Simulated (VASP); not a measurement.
# FeSe2 (Ferroselite): U from linear response

Aim: the Hubbard U of FeSe2 (Ferroselite) from the response of a shell to a shift of its potential. The start is a cell from a database of measured crystal structures.

Program: VASP 6.6.1. Level of theory: PBEsol, spin-polarised from an antiferromagnetic start; plane waves and PAW (Fe, Fe, Se), in the first sound run; inputs show where later runs differ. Results are calculated unless marked as measured.

The database entry behind the starting cell differs from later determinations by our own check (old inner coordinates), so it need not match the best structure at ambient conditions.

### Step 1. The starting structure

Symmetry: Pnnm, No. 58, orthorhombic system. Conventional cell: a = 4.800 Å, b = 5.782 Å, c = 3.583 Å, α = 90.00°, β = 90.00°, γ = 90.00°. Fe has 6 Se at 2.37 to 2.38 Å nearest. Se has 3 Fe at 2.37 to 2.38 Å and 1 Se at 2.54 Å nearest. Farther neighbours and most contacts between anions are not listed.

### Step 2. Ground state

The shifted atom is typed as a species of its own, and density and orbitals are saved as the common start.

The input, INCAR:

```
SYSTEM = FeSe2
PREC = Accurate
ENCUT = 350
EDIFF = 1E-06
NELM = 150
ISMEAR = 0
SIGMA = 0.05
LREAL = .FALSE.
ALGO = Normal
GGA = PS
NBANDS = 56
ISPIN = 2
MAGMOM = 3 -3 3 -3 0 0 0 0 0 0 0 0
LASPH = .TRUE.
LMAXMIX = 4
LORBIT = 11
LWAVE = .TRUE.
LCHARG = .TRUE.
KPAR = 2
NCORE = 2
AMIX = 0.2
BMIX = 1E-04
AMIX_MAG = 0.8
BMIX_MAG = 1E-04
```

The input, POSCAR:

```
FeSe2
1.0
    4.8002000000      0.0000000000      0.0000000000
    0.0000000000     11.5646000000      0.0000000000
    0.0000000000      0.0000000000      3.5834000000
Fe Fe Se
1 3 8
Direct
    0.5000000000      0.2500000000      0.5000000000
    0.5000000000      0.7500000000      0.5000000000
    0.0000000000      0.0000000000      0.0000000000
    0.0000000000      0.5000000000      0.0000000000
    0.2873000000      0.4350500000      0.5000000000
    0.2873000000      0.9350500000      0.5000000000
    0.7127000000      0.0649500000      0.5000000000
    0.7127000000      0.5649500000      0.5000000000
    0.7873000000      0.3149500000      0.0000000000
    0.7873000000      0.8149500000      0.0000000000
    0.2127000000      0.1850500000      0.0000000000
    0.2127000000      0.6850500000      0.0000000000
```

The input, KPOINTS:

```
Automatic mesh
0
Gamma
3 2 4
0 0 0
```

Potentials, in the order of the species: Fe, Fe and Se (PBE family, release 64).

The run is started by

```console
$ mpirun -np 4 vasp_std
```

Log:

```text
[banner, memory and clock lines left out]
running    4 mpi-ranks, on    1 nodes
 distrk:  each k-point on    2 cores,    2 groups
 distr:  one band on    2 cores,    1 groups

 POSCAR found type information on POSCAR FeFeSe
 POSCAR found :  3 types and      12 ions
|                                                                             |
|               ----> ADVICE to this user running VASP <----                  |
|                                                                             |
|     You enforced a specific xc type in the INCAR file but a different       |
|     [... a line on the potential file left out ...]
|     I HOPE YOU KNOW WHAT YOU ARE DOING!                                     |
|                                                                             |

 LDA part: xc-table for (Slater+PW92), standard interpolation
 POSCAR, INCAR and KPOINTS ok, starting setup
 FFT: planning ... GRIDC
 FFT: planning ... GRID_SOFT
 FFT: planning ... GRID
 WAVECAR not read
 entering main loop
       N       E                     dE             d eps       ncg     rms          rms(c)
DAV:   1     0.598794645125E+03    0.59879E+03   -0.25159E+04  2688   0.103E+03
DAV:   2     0.245737328999E+01   -0.59634E+03   -0.56422E+03  2744   0.303E+02
DAV:   3    -0.717090575055E+02   -0.74166E+02   -0.67618E+02  3472   0.115E+02
DAV:   4    -0.758386682046E+02   -0.41296E+01   -0.40468E+01  3416   0.298E+01
DAV:   5    -0.759516115015E+02   -0.11294E+00   -0.11277E+00  3464   0.465E+00    0.320E+01
DAV:   6    -0.772300946868E+02   -0.12785E+01   -0.40284E+01  3976   0.744E+01    0.312E+01
DAV:   7    -0.713084209211E+02    0.59217E+01   -0.12954E+01  3736   0.566E+01    0.147E+01
DAV:   8    -0.719840393346E+02   -0.67562E+00   -0.40420E+00  4032   0.127E+01    0.874E+00
DAV:   9    -0.718329752787E+02    0.15106E+00   -0.15028E+00  4016   0.142E+01    0.349E+00
DAV:  10    -0.719790483686E+02   -0.14607E+00   -0.24578E-01  3992   0.806E+00    0.327E+00
DAV:  11    -0.719495819808E+02    0.29466E-01   -0.11628E-01  4016   0.845E+00    0.244E+00
DAV:  12    -0.719102973859E+02    0.39285E-01   -0.41261E-02  4016   0.381E+00    0.100E+00
DAV:  13    -0.719214632850E+02   -0.11166E-01   -0.25720E-02  4016   0.264E+00    0.132E+00
DAV:  14    -0.719111528974E+02    0.10310E-01   -0.15959E-02  4000   0.243E+00    0.332E-01
DAV:  15    -0.719110492255E+02    0.10367E-03   -0.32331E-03  3744   0.609E-01    0.176E-01
DAV:  16    -0.719112914241E+02   -0.24220E-03   -0.57104E-04  4064   0.512E-01    0.200E-01
DAV:  17    -0.719110310142E+02    0.26041E-03   -0.31142E-04  4216   0.411E-01    0.836E-02
DAV:  18    -0.719110008550E+02    0.30159E-04   -0.13950E-04  3904   0.109E-01    0.490E-02
DAV:  19    -0.719109967812E+02    0.40738E-05   -0.57432E-05  3728   0.568E-02    0.229E-02
DAV:  20    -0.719109989955E+02   -0.22143E-05   -0.73925E-06  3640   0.249E-02    0.141E-02
DAV:  21    -0.719109991462E+02   -0.15068E-06   -0.12898E-06  1776   0.126E-02
   1 F= -.71910999E+02 E0= -.71910993E+02  d E =-.114200E-04  mag=    -0.0000
 writing wavefunctions
```

Run time: 39 s. Hardware: 4 MPI ranks of Intel Xeon 6975P-C (Granite Rapids), shared host; peak memory 0.84 GiB.

The logs omit lines about the potential files and the build; timing stands in the text.

From OUTCAR (step 2):

```text
ion  position               nearest neighbor table
   1  0.500  0.250  0.500-   5 2.37   7 2.37   9 2.38  11 2.38   9 2.38  11 2.38
   2  0.500  0.750  0.500-   6 2.37   8 2.37  10 2.38  12 2.38  10 2.38  12 2.38
   3  0.000  0.000  0.000-  10 2.37  11 2.37   6 2.38   7 2.38   6 2.38   7 2.38
   4  0.000  0.500  0.000-   9 2.37  12 2.37   5 2.38   8 2.38   5 2.38   8 2.38
   5  0.287  0.435  0.500-   1 2.37   4 2.38   4 2.38   8 2.54
   6  0.287  0.935  0.500-   2 2.37   3 2.38   3 2.38   7 2.54
   7  0.713  0.065  0.500-   1 2.37   3 2.38   3 2.38   6 2.54
   8  0.713  0.565  0.500-   2 2.37   4 2.38   4 2.38   5 2.54
   9  0.787  0.315  0.000-   4 2.37   1 2.38   1 2.38  11 2.54
  10  0.787  0.815  0.000-   3 2.37   2 2.38   2 2.38  12 2.54
  11  0.213  0.185  0.000-   3 2.37   1 2.38   1 2.38   9 2.54
  12  0.213  0.685  0.000-   4 2.37   2 2.38   2 2.38  10 2.54

  LATTYP: Found a simple orthorhombic cell.
 ALAT       =     3.5834000000
 B/A-ratio  =     1.3395657755
 C/A-ratio  =     3.2272701903

 Subroutine GETGRP returns: Found  4 space group operations
 (whereof  2 operations were pure point group operations)

The static configuration has the point symmetry C_1h.
 The point group associated with its full space group is C_2h.

 Found     12 irreducible k-points:

   k-points           NKPTS =     12   k-points in BZ     NKDIM =     12   number of bands    NBANDS=     56

   dimension x,y,z NGX =    30 NGY =   72 NGZ =   24
   dimension x,y,z NGXF=    60 NGYF=  144 NGZF=   48

   ENCUT  =  350.0 eV  25.72 Ry    5.07 a.u.   7.32 17.64  5.47*2*pi/ulx,y,z

   NELECT =      80.0000    total number of electrons

 k-points in reciprocal lattice and weights: Automatic mesh
   0.00000000  0.00000000  0.00000000       0.042
   0.33333333  0.00000000  0.00000000       0.083
   0.00000000  0.50000000  0.00000000       0.042
   0.33333333  0.50000000  0.00000000       0.083
   0.00000000  0.00000000  0.25000000       0.083
   0.33333333  0.00000000  0.25000000       0.167
   0.00000000  0.50000000  0.25000000       0.083
   0.33333333  0.50000000  0.25000000       0.167
   0.00000000  0.00000000  0.50000000       0.042
   0.33333333  0.00000000  0.50000000       0.083
   0.00000000  0.50000000  0.50000000       0.042
   0.33333333  0.50000000  0.50000000       0.083

 average (electrostatic) potential at core
       1 -42.7879       2 -42.7878       3 -42.7879       4 -42.7877       5 -52.9917
       6 -52.9918       7 -52.9917       8 -52.9918       9 -52.9916      10 -52.9919
      11 -52.9917      12 -52.9918

 E-fermi :   6.1191

 spin component 1
 k-point     1 :       0.0000    0.0000    0.0000
  band No.  band energies     occupation
    ...
     36       5.1385      1.00000
     37       5.1600      1.00000
     38       5.4798      1.00000
     39       5.5933      1.00000
     40       5.5934      1.00000
     41       6.6705      0.00000
     42       6.6706      0.00000
     43       6.7746      0.00000
     44       7.1486      0.00000
     45       8.0929      0.00000
    ...

 k-point     2 :       0.3333    0.0000    0.0000
  band No.  band energies     occupation
    ...
     36       5.2042      1.00000
     37       5.3265      1.00000
     38       5.3374      1.00000
     39       5.3374      1.00000
     40       5.9964      0.99974
     41       6.8914      0.00000
     42       6.8915      0.00000
     43       7.2487      0.00000
     44       7.2573      0.00000
     45       7.6838      0.00000
    ...

 k-point     3 :       0.0000    0.5000    0.0000
  band No.  band energies     occupation
    ...
     36       5.3012      1.00000
     37       5.3119      1.00000
     38       5.3122      1.00000
     39       5.6051      1.00000
     40       5.6053      1.00000
     41       6.6927      0.00000
     42       6.6931      0.00000
     43       6.7974      0.00000
     44       6.7975      0.00000
     45       8.2885      0.00000
    ...

 k-point     4 :       0.3333    0.5000    0.0000
  band No.  band energies     occupation
    ...
     36       5.0816      1.00000
     37       5.1855      1.00000
     38       5.1856      1.00000
     39       5.8276      1.00000
     40       5.8276      1.00000
     41       6.8094      0.00000
     42       6.8095      0.00000
     43       7.7193      0.00000
     44       7.7195      0.00000
     45       7.7710      0.00000
    ...

 k-point     5 :       0.0000    0.0000    0.2500
  band No.  band energies     occupation
    ...
     36       5.0976      1.00000
     37       5.7232      1.00000
     38       5.8091      1.00000
     39       5.8092      1.00000
     40       5.8187      1.00000
     41       6.7934      0.00000
     42       6.7934      0.00000
     43       6.9904      0.00000
     44       7.0668      0.00000
     45       7.2082      0.00000
    ...

 k-point     6 :       0.3333    0.0000    0.2500
  band No.  band energies     occupation
    ...
     36       5.2671      1.00000
     37       5.5095      1.00000
     38       5.5095      1.00000
     39       5.6991      1.00000
     40       5.7574      1.00000
     41       6.8036      0.00000
     42       6.8248      0.00000
     43       6.8593      0.00000
     44       6.8593      0.00000
     45       7.4228      0.00000
    ...

  Total       -6.5058033     -7.0394250     -6.4583930      0.0000928      0.0000000      0.0000000
  in kB      -52.3993951    -56.6973201    -52.0175401      0.0007475      0.0000000      0.0000000
  external PRESSURE =     -53.7047518 kB  Pullay stress =       0.0000000 kB

  energy-cutoff  :      350.00
  volume of cell :      198.92
      direct lattice vectors                 reciprocal lattice vectors
     4.800200000  0.000000000  0.000000000     0.208324653  0.000000000  0.000000000
     0.000000000 11.564600000  0.000000000     0.000000000  0.086470782  0.000000000
     0.000000000  0.000000000  3.583400000     0.000000000  0.000000000  0.279064576

 POSITION                                       TOTAL-FORCE (eV/Angst)
 -----------------------------------------------------------------------------------
      2.40010      2.89115      1.79170         0.000088     -0.000078      0.000000
      2.40010      8.67345      1.79170        -0.000030      0.000031      0.000000
      0.00000      0.00000      0.00000         0.000049      0.000477      0.000000
      0.00000      5.78230      0.00000        -0.000013     -0.000441      0.000000
      1.37910      5.03118      1.79170        -0.367497     -0.164213      0.000000
      1.37910     10.81348      1.79170        -0.367303     -0.163694      0.000000
      3.42110      0.75112      1.79170         0.367405      0.164533      0.000000
      3.42110      6.53342      1.79170         0.367366      0.163574      0.000000
      3.77920      3.64227      0.00000        -0.367173      0.164115      0.000000
      3.77920      9.42457      0.00000        -0.367447      0.163825      0.000000
      1.02100      2.14003      0.00000         0.367141     -0.163823      0.000000
      1.02100      7.92233      0.00000         0.367414     -0.164309      0.000000
 -----------------------------------------------------------------------------------
    total drift:                                0.000034      0.000063     -0.000000

  FREE ENERGIE OF THE ION-ELECTRON SYSTEM (eV)
  ---------------------------------------------------
  free  energy   TOTEN  =       -71.9109991462 eV

  energy  without entropy=      -71.9109877262  energy(sigma->0) =      -71.91099344

 total charge
# of ion       s       p       d       tot
------------------------------------------
    1        0.405   0.551   6.462   7.418
    2        0.405   0.551   6.462   7.418
    3        0.405   0.551   6.462   7.418
    4        0.405   0.551   6.462   7.418
    5        1.465   2.260   0.090   3.815
    6        1.465   2.260   0.090   3.815
    7        1.465   2.260   0.090   3.815
    8        1.465   2.260   0.090   3.815
    9        1.465   2.260   0.090   3.815
   10        1.465   2.260   0.090   3.815
   11        1.465   2.260   0.090   3.815
   12        1.465   2.260   0.090   3.815
--------------------------------------------------
tot         13.337  20.285  26.572  60.194

 magnetization (x)
# of ion       s       p       d       tot
------------------------------------------
    1        0.000   0.000   0.000   0.000
    2       -0.000  -0.000  -0.000  -0.000
    3        0.000   0.000   0.000   0.000
    4       -0.000  -0.000  -0.000  -0.000
    5        0.000   0.000   0.000   0.000
    6       -0.000  -0.000  -0.000  -0.000
    7       -0.000  -0.000  -0.000  -0.000
    8        0.000   0.000   0.000   0.000
    9       -0.000  -0.000  -0.000  -0.000
   10        0.000   0.000   0.000   0.000
   11       -0.000  -0.000  -0.000  -0.000
   12        0.000   0.000   0.000   0.000
--------------------------------------------------
tot          0.000  -0.000  -0.000  -0.000

[... 3 further parts left out ...]
```

The gap is read on the k-mesh alone, so it is an upper bound where the band edges lie off the mesh. The PAW data sets were made with PBE, which is usual practice but a small mismatch for other functionals.

A gap read on the k-mesh alone can miss the band edges.

This step gave:

- electronic cycles: 21
- electrons: 80
- free energy (TOTEN): -71.9110 eV
- Fermi energy: 6.119 eV
- labelled metallic, from the levels on this mesh: no
- gap on the k-mesh: 0.2453 eV
- least direct gap on the k-mesh: 0.7658 eV

The spin moment in the PAW sphere vanishes on all atoms.

Force by atom:

| atom | x (eV/Å) | y (eV/Å) | z (eV/Å) | size |
| --- | --- | --- | --- | --- |
| Fe1 | 0.000 | 0.000 | 0.000 | 0.000 |
| Fe2 | 0.000 | 0.000 | 0.000 | 0.000 |
| Fe3 | 0.000 | 0.000 | 0.000 | 0.000 |
| Fe4 | 0.000 | 0.000 | 0.000 | 0.000 |
| Se5 | -0.367 | -0.164 | 0.000 | 0.403 |
| Se6 | -0.367 | -0.164 | 0.000 | 0.402 |
| Se7 | 0.367 | 0.165 | 0.000 | 0.403 |
| Se8 | 0.367 | 0.164 | 0.000 | 0.402 |
| Se9 | -0.367 | 0.164 | 0.000 | 0.402 |
| Se10 | -0.367 | 0.164 | 0.000 | 0.402 |
| Se11 | 0.367 | -0.164 | 0.000 | 0.402 |
| Se12 | 0.367 | -0.164 | 0.000 | 0.402 |

The moments of the start collapsed, so the response belongs to a non-magnetic state; other starts were not tried.

[end of part 1 of 4]

[Lines on the potential files, build, host, timing and source positions are cut from VASP's logs without a mark.]

[Logs are printed without paths, hosts, clocks, repeated set-up lines and the standing remarks that a program may print on its own settings, such as how far it seeks lower states.]

[Hosts, paths, dates, database ids (printed as entryN), source tags and the programs' standing remarks are cut or masked in the printed files.]

[In band tables of VASP the shares of atoms and orbitals are scaled to a sum of 1 inside the atoms' spheres.]

[Runs that stopped without an error message from VASP are left out.]
